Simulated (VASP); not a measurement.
A run of VASP 6.6.1:

The input INCAR:

```
PREC = Accurate
ENCUT = 520
EDIFF = 1E-6
ISMEAR = 0
SIGMA = 0.1
LREAL = False
LASPH = True
NELM = 100
ALGO = Normal
ISIF = 2
LWAVE = False
LCHARG = True
GGA = PS
LELF = True
LVHAR = True
NBANDS = 29
```

The input KPOINTS:

```
Automatic mesh
0
Gamma
  8 4 4
```

POSCAR

```
CuPd
1.0
    2.5374317172      0.0000000000     -0.0262454021
    0.0000000000      4.1371474473      0.0000000000
   -0.2818739677      0.0000000000      4.4781148481
Cu Pd
2 2
Direct
    0.0183358254      0.7500000000      0.3100298250
    0.9816641746      0.2500000000      0.6899701750
    0.5146579253      0.7500000000      0.8004328670
    0.4853420747      0.2500000000      0.1995671330
```

Potentials or basis: VASP PAW PBE potentials, release 64 (Cu, Pd).

Run with:

```bash
$ cat potpaw_PBE.64/Cu/POTCAR potpaw_PBE.64/Pd/POTCAR > POTCAR
$ mpirun -np 1 vasp_std > vasp.out
```

Hardware: 1 thread of Intel(R) Xeon(R) 6975P-C (Granite Rapids), on a shared host.

Question: How long does it take, and how much memory?

Answer: Wall time 34 s on 1 thread of Intel(R) Xeon(R) 6975P-C (Granite Rapids), with other jobs on the host, peak memory 0.2 GiB. Counts: scf iterations 14, k points 54.
